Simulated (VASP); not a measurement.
## InSe (space group P6_3/mmc): computed properties

The numbers are results of PBEsol GGA, VASP's PBE PAW potentials (set 64) (plane waves; VASP), not measurements.

For InSe, the space group is P6_3/mmc (194) and the cell is a = b = 4.005 Å, c = 16.983 Å, α = β = 90.00°, γ = 120.00°. The volume per atom is 29.49 Å^3/atom, the band gap (over mesh and band path) is 0.42 eV and the smallest direct gap (over mesh and band path) comes out as 0.42 eV. The band-edge character comes out as direct, Γ to Γ and the density is 5.46 g/cm³.

```cif
data_In4Se4
_chemical_formula_sum 'In4 Se4'
_space_group_name_H-M_alt 'P63/mmc'
_space_group_IT_number 194
_space_group_name_Hall '-P 6c 2c'
_cell_length_a 4.00537
_cell_length_b 4.00537
_cell_length_c 16.98305
_cell_angle_alpha 90.000
_cell_angle_beta 90.000
_cell_angle_gamma 120.000
loop_
_atom_site_label
_atom_site_type_symbol
_atom_site_symmetry_multiplicity
_atom_site_Wyckoff_symbol
_atom_site_fract_x
_atom_site_fract_y
_atom_site_fract_z
_atom_site_occupancy
In1 In 4 f 0.33333 0.66667 0.16830 1
Se1 Se 4 f 0.66667 0.33333 0.09269 1
```

Measured: gap 1.17 eV (computed value off by -0.75 eV), as given by Sangtae Kim et al., Scientific Data (2020), doi:10.1038/s41597-020-00723-8.  Without a dispersion term in the relaxation, distances and binding between the weakly bound layers, chains or molecules are unreliable, and so is what depends on them. Unless said otherwise, spin-orbit coupling is left out, though it shifts the bands of the heavy elements here.

The structure comes from a computed database's InSe entry (P6_3/mmc). It was relaxed first. Symmetry was kept, so distortions that lower it aren't found.
